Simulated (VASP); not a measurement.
# CdO (Monteponite): structure and properties in VASP, part 2 of 3

Aim: relax CdO (Monteponite) with PBEsol, compute its properties on that cell and hold them against experiment. Left out of this account: 1 further run (relaxation: a spoilt try). The start is a cell from a database of measured crystal structures.

VASP 6.6.1; PBEsol; plane waves and PAW (Cd, O).

Still holding for the runs below: The k-mesh is coarse for a metal.

So far. Step 2 (Full relaxation (PBEsol)): It ends with forces that vanish by symmetry and a pressure of -0.01 GPa. The volume lies +0.5 % from that of the database's start. The relaxed cell has a = 4.707 Å (conventional setting).

## 3. Single point with fields (PBEsol)

A single point on the relaxed cell gives a clean self-consistent state, with density, ELF and potential written out.

The input, INCAR:

```
SYSTEM = CdO
PREC = Accurate
ENCUT = 520
EDIFF = 1E-06
NELM = 100
ISMEAR = 0
SIGMA = 0.05
LREAL = .FALSE.
ALGO = Normal
GGA = PS
NBANDS = 15
LORBIT = 11
LWAVE = .FALSE.
LCHARG = .TRUE.
ISIF = 2
LELF = .TRUE.
LVHAR = .TRUE.
```

The input, POSCAR:

```
CdO
1.0
    0.0000000000      2.3535824976      2.3535824976
    2.3535824976      0.0000000000      2.3535824976
    2.3535824976      2.3535824976      0.0000000000
Cd O
1 1
Direct
    0.0000000000      0.0000000000      0.0000000000
    0.5000000000      0.5000000000      0.5000000000
```

The input, KPOINTS:

```
Automatic mesh
0
Gamma
8 8 8
0 0 0
```

Potentials, in the order of the species: Cd and O (PBE family, release 64).

On the command line:

```bash
> mpirun -np 2 vasp_std
```

The program printed:

```text
[banner, memory and clock lines left out]
running    2 mpi-ranks, on    1 nodes
 distrk:  each k-point on    2 cores,    1 groups
 distr:  one band on    1 cores,    2 groups

 POSCAR found type information on POSCAR CdO
 POSCAR found :  2 types and       2 ions
 [... a notice as in an earlier step ...]

 LDA part: xc-table for (Slater+PW92), standard interpolation
|                                                                             |
|           W    W    AA    RRRRR   N    N  II  N    N   GGGG   !!!           |
|           W    W   A  A   R    R  NN   N  II  NN   N  G    G  !!!           |
|           W    W  A    A  R    R  N N  N  II  N N  N  G       !!!           |
|           W WW W  AAAAAA  RRRRR   N  N N  II  N  N N  G  GGG   !            |
|           WW  WW  A    A  R   R   N   NN  II  N   NN  G    G                |
|           W    W  A    A  R    R  N    N  II  N    N   GGGG   !!!           |
|                                                                             |
|     The number of bands has been changed from the values supplied in        |
|     The orbitals not found in the WAVECAR file will be initialized with     |
|     random numbers, which is usually adequate. For correlated               |
|     calculations, however, you should redo the groundstate calculation.     |
|     I found NBANDS = 15. Now, NBANDS = 16.                                  |
|                                                                             |

 POSCAR, INCAR and KPOINTS ok, starting setup
 FFT: planning ... GRIDC
 FFT: planning ... GRID_SOFT
 FFT: planning ... GRID
 WAVECAR not read
 entering main loop
       N       E                     dE             d eps       ncg     rms          rms(c)
DAV:   1     0.111181526834E+03    0.11118E+03   -0.10420E+04  1016   0.116E+03
DAV:   2    -0.689782334082E+01   -0.11808E+03   -0.10878E+03  1080   0.286E+02
DAV:   3    -0.100676779517E+02   -0.31699E+01   -0.31658E+01  1104   0.510E+01
DAV:   4    -0.100751162751E+02   -0.74383E-02   -0.74382E-02  1208   0.238E+00
DAV:   5    -0.100751379227E+02   -0.21648E-04   -0.21648E-04  1144   0.114E-01    0.988E+00
DAV:   6    -0.858082780876E+01    0.14943E+01   -0.42017E+00  1256   0.355E+01    0.896E+00
DAV:   7    -0.852971742662E+01    0.51110E-01   -0.56950E-01   968   0.718E+00    0.468E+00
DAV:   8    -0.850854399699E+01    0.21173E-01   -0.10627E-01   952   0.277E+00    0.631E-01
DAV:   9    -0.850497086196E+01    0.35731E-02   -0.69568E-03  1096   0.825E-01    0.135E-01
DAV:  10    -0.850493055768E+01    0.40304E-04   -0.10913E-03   976   0.306E-01    0.521E-02
DAV:  11    -0.850495299536E+01   -0.22438E-04   -0.35190E-05  1136   0.615E-02    0.117E-02
DAV:  12    -0.850495146191E+01    0.15335E-05   -0.41017E-06   984   0.295E-02    0.344E-03
DAV:  13    -0.850495135340E+01    0.10851E-06   -0.25316E-07   544   0.531E-03
   1 F= -.85049514E+01 E0= -.85048286E+01  d E =-.245489E-03
```

It took 5 s on 2 MPI ranks of AMD EPYC 9R45, shared host; peak memory 0.22 GiB.

OUTCAR, selected parts (step 3):

```text
  LATTYP: Found a face centered cubic cell.
 ALAT       =     4.7071649952

The static configuration has the point symmetry O_h .

 Found     29 irreducible k-points:

   k-points           NKPTS =     29   k-points in BZ     NKDIM =     29   number of bands    NBANDS=     16

   ENCUT  =  520.0 eV  38.22 Ry    6.18 a.u.   6.19  6.19  6.19*2*pi/ulx,y,z

   NELECT =      18.0000    total number of electrons

 E-fermi :   1.8761

 k-point     1 :       0.0000    0.0000    0.0000
  band No.  band energies     occupation
    ...
      6      -4.5142      2.00000
      7       0.4914      2.00000
      8       0.4914      2.00000
      9       0.4914      2.00000
     10       1.2924      2.00000
     11      16.5943      0.00000
     12      18.6814      0.00000
     13      18.6814      0.00000
     14      18.6814      0.00000
     15      19.8237      0.00000
    ...

 k-point     2 :       0.1250    0.0000    0.0000
  band No.  band energies     occupation
    ...
      5      -4.6023      2.00000
      6      -4.6023      2.00000
      7      -0.6866      2.00000
      8       0.7032      2.00000
      9       0.7032      2.00000
     10       2.6949      0.00000
     11      14.7534      0.00000
     12      17.4821      0.00000
     13      17.4821      0.00000
     14      18.0670      0.00000
    ...

  Total       -0.0029937     -0.0029937     -0.0029937     -0.0000000     -0.0000000     -0.0000000
  in kB       -0.1839517     -0.1839517     -0.1839517     -0.0000000     -0.0000000     -0.0000000
  external PRESSURE =      -0.1839517 kB  Pullay stress =       0.0000000 kB

  energy-cutoff  :      520.00
  volume of cell :       26.07
      direct lattice vectors                 reciprocal lattice vectors
     0.000000000  2.353582498  2.353582498    -0.212442096  0.212442096  0.212442096
     2.353582498  0.000000000  2.353582498     0.212442096 -0.212442096  0.212442096
     2.353582498  2.353582498  0.000000000     0.212442096  0.212442096 -0.212442096

  FREE ENERGIE OF THE ION-ELECTRON SYSTEM (eV)
  ---------------------------------------------------
  free  energy   TOTEN  =        -8.5049513534 eV

  energy  without entropy=       -8.5047058647  energy(sigma->0) =       -8.50482861

[... 6 parts as in an earlier step ...]

[... 5 further parts left out ...]
```

This step gave:

- SCF cycles: 13
- bands: 16
- pressure: -0.01840 GPa

Valence electrons inside each PAW sphere by angular momentum. Sphere charges, by row:

```tsv
atom	s (e)	p (e)	d (e)	tot (e)
Cd1	0.339	0.26	9.645	10.24
O2	1.57	3.333	0	4.903
```

Electrostatic potential energy in the ac plane of the conventional cell at fractional y = 0.000, with atoms of Cd and O within 0.2 Å of it. With pseudopotentials it is smooth inside the atoms' cores, unlike the true potential.

Values in eV, 13 rows by 14 columns, each cell a mean:
```
-12 -12  -9  -3   2 -11 -46 -49 -32   0   1  -7 -11 -12
-11 -10  -7   0   3   2  -9 -14  -2   3   2  -3  -9 -10
 -6  -4   0   2   3   3   1   1   2   3   3   1  -2  -5
  1   2   3   3   1  -2  -5  -6  -4   0   2   3   3   1
-13  -2   3   2  -3  -9 -10 -11 -10  -6   0   3   2  -8
-48 -30   0   1  -7 -11 -12 -12 -12  -9  -3   2 -10 -45
-48 -40  -2   0  -8 -11 -12 -12 -12 -10  -3   1 -18 -50
-37 -15   2   1  -5 -10 -12 -12 -11  -9  -1   2  -3 -30
 -1   2   3   3  -1  -6  -9  -9  -8  -4   1   3   3   0
 -2   0   2   3   2   1  -1  -2   0   2   3   3   1  -1
 -9  -8  -3   1   3   3   0  -1   2   3   3  -1  -6  -8
-12 -11  -8  -1   3  -2 -28 -35 -15   2   1  -5 -10 -12
-12 -12 -10  -3   1 -17 -50 -48 -40  -2   0  -7 -11 -12
```
Columns run along a (4.7 Å; values clipped at the 3rd and 97th percentile), rows up along c (4.7 Å), edges of the conventional cell, whose origin can differ from the input's. Atoms in or near the plane, at fractional coordinates: Cd at (0.00, 0.00), Cd at (0.50, 0.50), O at (0.50, 0.00), O at (0.00, 0.50).

ELF in the ac plane of the conventional cell at fractional y = 0.000, with atoms of Cd and O within 0.2 Å of it. It is the smooth field of the valence electrons, not physical close to the nuclei.

Values, 13 rows by 14 columns, each cell a mean:
```
0.01 0.07 0.22 0.15 0.43 0.78 0.72 0.66 0.80 0.66 0.20 0.19 0.16 0.03
0.15 0.21 0.21 0.12 0.30 0.63 0.75 0.77 0.72 0.47 0.15 0.15 0.22 0.17
0.19 0.17 0.12 0.09 0.14 0.26 0.35 0.36 0.30 0.19 0.09 0.10 0.15 0.18
0.35 0.30 0.19 0.09 0.10 0.14 0.18 0.18 0.16 0.12 0.08 0.13 0.24 0.33
0.76 0.71 0.47 0.16 0.15 0.23 0.17 0.15 0.20 0.20 0.12 0.28 0.62 0.75
0.66 0.79 0.66 0.21 0.20 0.16 0.03 0.02 0.08 0.21 0.15 0.42 0.79 0.74
0.53 0.77 0.69 0.22 0.20 0.13 0.01 0.01 0.04 0.21 0.16 0.45 0.80 0.64
0.77 0.80 0.59 0.18 0.18 0.20 0.08 0.06 0.14 0.23 0.13 0.37 0.74 0.78
0.62 0.53 0.32 0.12 0.12 0.20 0.21 0.21 0.21 0.16 0.10 0.21 0.45 0.59
0.19 0.17 0.12 0.08 0.10 0.14 0.18 0.19 0.17 0.12 0.08 0.10 0.15 0.18
0.21 0.21 0.16 0.10 0.19 0.43 0.57 0.60 0.52 0.32 0.13 0.12 0.20 0.21
0.07 0.14 0.22 0.14 0.36 0.74 0.79 0.77 0.78 0.59 0.19 0.18 0.21 0.09
0.01 0.05 0.21 0.16 0.45 0.80 0.65 0.53 0.77 0.69 0.22 0.20 0.13 0.01
```
Columns run along a (4.7 Å), rows up along c (4.7 Å), edges of the conventional cell, whose origin can differ from the input's. Atoms in or near the plane, at fractional coordinates: Cd at (0.00, 0.00), Cd at (0.50, 0.50), O at (0.50, 0.00), O at (0.00, 0.50).

Valence density in the ac plane of the conventional cell at fractional y = 0.000, with atoms of Cd and O within 0.2 Å of it. It is the smooth field of the valence electrons, not physical close to the nuclei.

Ten even steps from '_' (0.11 × 1e0 e/Å³) to '@' (8.99 × 1e0 e/Å³), each cell a mean:
```
%%==..____..++**--______::**
--..________....________..::
____________________________
____________________________
..________..::--..________..
**--______::**%%==..____..==
%%==______--%%@@++..____::**
--..______..==++--______..--
____________....____________
____________________________
..________________________..
++--______..::--..______..==
@@++..____::**##==______--%%
```
Columns run along a (4.7 Å), rows up along c (4.7 Å), edges of the conventional cell, whose origin can differ from the input's. Atoms in or near the plane, at fractional coordinates: Cd at (0.00, 0.00), Cd at (0.50, 0.50), O at (0.50, 0.00), O at (0.00, 0.50).

In this run the pressure is -0.02 GPa, small enough to go on.

## 4. Bands along the symmetry lines (PBEsol)

The mesh alone shows little of the dispersion and can miss band extrema, so KPOINTS_OPT adds a path through the symmetry points after the self-consistent cycle.

The input, INCAR:

```
SYSTEM = CdO
PREC = Accurate
ENCUT = 520
EDIFF = 1E-06
NELM = 100
ISMEAR = 0
SIGMA = 0.05
LREAL = .FALSE.
ALGO = Normal
GGA = PS
NBANDS = 21
LORBIT = 11
LWAVE = .FALSE.
LCHARG = .FALSE.
KPAR = 2
```

POSCAR is that of step 3.

KPOINTS is that of step 3.

The input, KPOINTS_OPT:

```
Line mode
16
Line-mode
Reciprocal
  0.00000000   0.00000000   0.00000000 GAMMA
  0.50000000   0.00000000   0.50000000 X

  0.50000000   0.00000000   0.50000000 X
  0.50000000   0.25000000   0.75000000 W

  0.50000000   0.25000000   0.75000000 W
  0.37500000   0.37500000   0.75000000 K

  0.37500000   0.37500000   0.75000000 K
  0.00000000   0.00000000   0.00000000 GAMMA

  0.00000000   0.00000000   0.00000000 GAMMA
  0.50000000   0.50000000   0.50000000 L

  0.50000000   0.50000000   0.50000000 L
  0.62500000   0.25000000   0.62500000 U

  0.62500000   0.25000000   0.62500000 U
  0.50000000   0.25000000   0.75000000 W

  0.50000000   0.25000000   0.75000000 W
  0.50000000   0.50000000   0.50000000 L

  0.50000000   0.50000000   0.50000000 L
  0.37500000   0.37500000   0.75000000 K

  0.62500000   0.25000000   0.62500000 U
  0.50000000   0.00000000   0.50000000 X
```

On the command line:

```bash
> mpirun -np 2 vasp_std
```

The program printed:

```text
[banner, memory and clock lines left out]
running    2 mpi-ranks, on    1 nodes
 distrk:  each k-point on    1 cores,    2 groups
 distr:  one band on    1 cores,    1 groups

 POSCAR found type information on POSCAR CdO
 POSCAR found :  2 types and       2 ions
 [... a notice as in an earlier step ...]

 LDA part: xc-table for (Slater+PW92), standard interpolation
 POSCAR, INCAR and KPOINTS ok, starting setup
 FFT: planning ... GRIDC
 FFT: planning ... GRID_SOFT
 FFT: planning ... GRID
 WAVECAR not read
 entering main loop
       N       E                     dE             d eps       ncg     rms          rms(c)
DAV:   1     0.119686813580E+03    0.11969E+03   -0.97570E+03  1322   0.873E+02
DAV:   2    -0.589863257859E+01   -0.12559E+03   -0.11310E+03  1373   0.243E+02
DAV:   3    -0.100645502961E+02   -0.41659E+01   -0.41446E+01  1449   0.470E+01
DAV:   4    -0.100751149035E+02   -0.10565E-01   -0.10564E-01  1361   0.242E+00
DAV:   5    -0.100751379297E+02   -0.23026E-04   -0.23026E-04  1408   0.103E-01    0.988E+00
DAV:   6    -0.858643968319E+01    0.14887E+01   -0.25033E+00  1610   0.271E+01    0.922E+00
DAV:   7    -0.853040931144E+01    0.56030E-01   -0.45893E-01  1338   0.526E+00    0.459E+00
DAV:   8    -0.850754463463E+01    0.22865E-01   -0.89407E-02  1383   0.204E+00    0.740E-01
DAV:   9    -0.850494735297E+01    0.25973E-02   -0.34646E-03  1478   0.577E-01    0.134E-01
DAV:  10    -0.850493474501E+01    0.12608E-04   -0.72782E-04  1388   0.207E-01    0.571E-02
DAV:  11    -0.850495199307E+01   -0.17248E-04   -0.21611E-05  1333   0.483E-02    0.889E-03
DAV:  12    -0.850495144056E+01    0.55251E-06   -0.23455E-06  1369   0.214E-02
   1 F= -.85049514E+01 E0= -.85048287E+01  d E =-.245490E-03
 Start KPOINTS_OPT (optional k-point list driver)
k-point batch [1-29\160]
       N       E                     dE             ncg
DAV:   1     0.155024406451E+04   -0.14630E+05     1282
DAV:   2    -0.217423484521E+04   -0.37245E+04     1331
DAV:   3    -0.229113300967E+04   -0.11690E+03     1472
DAV:   4    -0.229141694940E+04   -0.28394E+00     1445
DAV:   5    -0.229141749691E+04   -0.54751E-03     1417
DAV:   6    -0.229141749872E+04   -0.18119E-05     1367
DAV:   7    -0.229141749877E+04   -0.48826E-07     1130
[...]
k-point batch [146-160\160]
       N       E                     dE             ncg
DAV:   1     0.107469757022E+05   -0.11490E+05      662
DAV:   2     0.878057562888E+04   -0.19664E+04      675
DAV:   3     0.871925602429E+04   -0.61320E+02      812
DAV:   4     0.871910054927E+04   -0.15548E+00      735
DAV:   5     0.871910022909E+04   -0.32019E-03      740
DAV:   6     0.871910022798E+04   -0.11021E-05      710
DAV:   7     0.871910022796E+04   -0.26901E-07      613
```

The job ended after 17 s (2 MPI ranks; peak memory 0.28 GiB; 33 s of CPU time).

Parts of OUTCAR (step 4):

```text
The static configuration has the point symmetry O_h .

 Found     29 irreducible k-points:

   k-points           NKPTS =     29   k-points in BZ     NKDIM =     29   number of bands    NBANDS=     21

   NELECT =      18.0000    total number of electrons

 E-fermi :   1.8759

 k-point     1 :       0.0000    0.0000    0.0000
  band No.  band energies     occupation
    ...
      6      -4.5143      2.00000
      7       0.4913      2.00000
      8       0.4913      2.00000
      9       0.4913      2.00000
     10       1.2923      2.00000
     11      16.5941      0.00000
     12      18.6814      0.00000
     13      18.6814      0.00000
     14      18.6814      0.00000
     15      19.8237      0.00000
    ...

 k-point     2 :       0.1250    0.0000    0.0000
  band No.  band energies     occupation
    ...
      5      -4.6023      2.00000
      6      -4.6023      2.00000
      7      -0.6867      2.00000
      8       0.7030      2.00000
      9       0.7030      2.00000
     10       2.6948      0.00000
     11      14.7533      0.00000
     12      17.4821      0.00000
     13      17.4821      0.00000
     14      18.0669      0.00000
    ...

  Total       -0.0028197     -0.0028197     -0.0028197      0.0000000      0.0000000     -0.0000000
  in kB       -0.1732570     -0.1732570     -0.1732570      0.0000000      0.0000000     -0.0000000
  external PRESSURE =      -0.1732570 kB  Pullay stress =       0.0000000 kB

 POSITION                                       TOTAL-FORCE (eV/Angst)
 -----------------------------------------------------------------------------------
      0.00000      0.00000      0.00000         0.000000      0.000000     -0.000000
      2.35358      2.35358      2.35358        -0.000000      0.000000      0.000000
 -----------------------------------------------------------------------------------
    total drift:                                0.000000      0.000000      0.000000

  FREE ENERGIE OF THE ION-ELECTRON SYSTEM (eV)
  ---------------------------------------------------
  free  energy   TOTEN  =        -8.5049514406 eV

  energy  without entropy=       -8.5047059508  energy(sigma->0) =       -8.50482870

[... 8 parts as in an earlier step ...]

[... 5 further parts left out ...]
```

Spin-orbit coupling is off here; it would split degenerate levels.

This step gave:

```yaml
scf_cycles: 12
bands: 21
pressure: -0.01733 GPa
```

The electronic bands at the labelled points (eV, zero at the Fermi level; # counts the bands kept):

```tsv
point	#5	#6	#7	#8	#9	#10
Γ	-6.39	-1.38	-1.38	-1.38	-0.58	14.72
0.47 of the way	-6.27	-2.88	-1.64	-1.64	3.22	10.99
X	-5.68	-4.42	-2.37	-2.37	3.70	8.38
0.47 of the way	-5.77	-3.94	-2.51	-2.13	4.50	8.41
W	-5.79	-3.06	-3.06	-1.93	5.84	8.75
0.53 of the way	-5.89	-3.37	-2.92	-1.59	5.52	8.53
K	-5.98	-3.47	-2.94	-1.31	5.26	8.43
0.47 of the way	-6.13	-3.40	-1.81	-0.17	3.84	9.82
Γ	-6.39	-1.38	-1.38	-1.38	-0.58	14.72
0.53 of the way	-6.36	-3.60	-0.62	-0.62	2.68	9.70
L	-6.13	-3.86	-0.04	-0.04	4.24	7.17
0.53 of the way	-6.13	-3.74	-1.52	-0.51	5.89	6.67
U	-5.98	-3.47	-2.94	-1.31	5.26	8.43
0.53 of the way	-5.87	-3.34	-2.91	-1.65	5.58	8.55
W	-5.79	-3.06	-3.06	-1.93	5.84	8.75
0.47 of the way	-6.12	-3.68	-1.79	-0.76	6.40	6.47
L	-6.13	-3.86	-0.04	-0.04	4.24	7.17
0.53 of the way	-6.13	-3.74	-1.52	-0.51	5.89	6.67
K	-5.98	-3.47	-2.94	-1.31	5.26	8.43
jump to U	-5.98	-3.47	-2.94	-1.31	5.26	8.43
0.47 of the way	-5.80	-4.08	-2.60	-2.00	4.23	8.39
X	-5.68	-4.42	-2.37	-2.37	3.70	8.38
```

Of the projections kept (Cd, O), the largest for each band there; the rest of the weight can lie on other orbitals:

```tsv
point	#5	#6	#7	#8	#9	#10
Γ	Cd 1.00	O 0.97	O 0.97	O 0.97	Cd 0.65	-
X	Cd 0.93	O 0.76	O 0.90	O 0.90	Cd 0.95	O 0.72
W	Cd 0.95	O 0.71	O 0.71	O 0.58	Cd 0.67	O 0.57
K	Cd 0.93	O 0.64	O 0.60	O 0.77	Cd 0.79	Cd 0.58
Γ	Cd 1.00	O 0.97	O 0.97	O 0.97	Cd 0.65	-
L	Cd 1.00	Cd 0.64	O 0.77	O 0.77	Cd 0.75	O 0.59
```

The electronic bands as a text plot (rows in eV, shown from -7.7 to 6.5 only):

```
    6.2 |                 *                  *     ***     **
    5.6 |            ***** *                * * ***          *
    5.0 |           *       *              *   *      *   *   *
    4.4 |          *                     **            ***
    3.8 |    ******          *          *                      **
    3.2 |                              *
    2.6 |   *                 *       *
    2.0 |                      *     *
    1.5 |  *
    0.9 | *                     *   *
    0.3 |                          *
   -0.3 |*                 ****  **    ******        *******
   -0.9 |                **    **   ***      **     * *   * *
   -1.5 |*****         **     ******        *  **  * *     * **
   -2.1 | *   *********     **     *         *   ** *       *  **
   -2.7 |  **     **** ** **    *   *         **** *         ****
   -3.3 |    ***     ***********     *        *******        *
   -3.9 |       *  **                 ********       ******** *
   -4.4 |        **                                            **
   -5.0 |
   -5.6 |        *******                        ****          ***
   -6.2 |********************************************************
   -6.8 |*******    *******************     **********     ****
   -7.4 |       ****    ******         *********    *************
         Γ       X    W  K        Γ      L     U  W     L   K|U X
```

There is no gap at this level.

[end of part 2 of 3]

[Lines on the potential files, build, host, timing and source positions are cut from VASP's logs without a mark.]

[Logs are printed without paths, hosts, clocks, repeated set-up lines and the standing remarks that a program may print on its own settings, such as how far it seeks lower states.]

[Hosts, paths, dates, database ids (printed as entryN), source tags and the programs' standing remarks are cut or masked in the printed files.]

[A measured line is paired with the nearest computed mode of its activity, which favours agreement.]

[In band tables of VASP the shares of atoms and orbitals are scaled to a sum of 1 inside the atoms' spheres.]
